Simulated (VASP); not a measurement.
## TaRu: equation of state with PBEsol

TaRu:

```xyz
2
Lattice="3.1420 0.0000 0.0000 0.0000 3.1420 0.0000 0.0000 0.0000 3.1420" Properties=species:S:1:pos:R:3 pbc="T T T"
Ta    1.5710    1.5710    1.5710
Ru    0.0000    0.0000    0.0000
```

```json
{
  "Program": "VASP 6.6.1",
  "Task": "equation of state",
  "Functional": "PBEsol",
  "Potentials or basis": "VASP PAW PBE potentials, release 64 (Ta_pv, Ru_pv)",
  "Cutoff": "520 eV",
  "k mesh": "8 × 8 × 8",
  "Occupations": "fermi-dirac, width 0.05 eV",
  "Spin": "no spin polarisation"
}
```

| Quantity | Value |
| --- | --- |
| Equilibrium volume | 15.51 Å³/atom |
| Bulk modulus | 273 GPa |
| Pressure derivative of the bulk modulus | 4.4 (rough: it moves with the points fitted) |

Energy against volume, from the lowest point:
```tsv
volume (Å³/atom)	energy (meV/atom)
14.889	23.15
15.199	5.67
15.509	0.00
15.819	4.93
16.130	19.38
```

All runs of the series together: 30 s on 1 thread of Intel(R) Xeon(R) 6975P-C (Granite Rapids) (shared host).

Caveat: the PAW data sets were made with another functional, which shifts forces and pressure a little. Spin-orbit coupling is left out, which matters for the levels of Ta.
